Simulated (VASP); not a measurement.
MgAl2Si2 under changes of volume

One of the cells (19.676 Å³/atom); the others are scaled copies at fixed shape and fractional positions:

```
Si Al Mg
1.0
     4.11042    0.00000    0.00000
    -2.05521    3.55973    0.00000
     0.00000    0.00000    6.72370
Si Al Mg
2 2 1
Direct
  0.66667 0.33333 0.75633
  0.33333 0.66667 0.24366
  0.66667 0.33333 0.36530
  0.33333 0.66667 0.63470
  0.00000 0.00000 0.00000
```

The cell comes from a database or a generator and needn't be the stable form of this composition.

| Quantity | Value |
| --- | --- |
| Program | VASP 6.6.1 |
| Functional | PBEsol |
| Potentials or basis | VASP PAW PBE potentials, release 64 (Si, Al, Mg) |
| Cutoff | 520 eV |
| k mesh | 8 × 8 × 4 |
| Occupations | fermi-dirac, width 0.05 eV |
| Spin | no spin polarisation |

```tsv
volume (Å³/atom)	energy over the lowest point (meV/atom)	pressure (GPa)	largest force (eV/Å)
18.133	?	?	?
18.519	1.99	1.7	0.242
18.905	0.00	0.0	0.148
19.676	7.02	-2.8	0.038
20.062	15.30	-4.0	0.091
20.448	26.33	-5.1	0.158
```

Problem. What does the run at 18.133 Å³/atom give?

Solution. Energy over the lowest point 8.18 meV/atom; pressure 3.5 GPa; largest force 0.345 eV/Å.

Worked out: A Birch-Murnaghan fit of order 3 (a polynomial in V^(-2/3)) to the other rows has its minimum at 18.91 Å³/atom with B0 = V·E''(V) = 77 GPa and B' = 4.3 at fixed shape and positions, which overstates the stiffness. It gives 8.22 meV/atom at 18.133 Å³/atom, against the run's 8.18, and -dE/dV = 3.5 GPa, against 3.5.

Energies are extrapolated to zero smearing.

Caveats: the PAW data sets were made with another functional, which shifts forces and pressure a little.

Time and hardware: 6 timed runs behind this (PBEsol equation of state; inputs of 5 atoms) took 18 to 21 s of wall time each (median 19 s), on 2 MPI ranks of Intel Xeon Platinum 8375C (Ice Lake). Launch command: `mpirun -np 2 vasp_std > vasp.out`. The hosts were shared, so the times are rough.
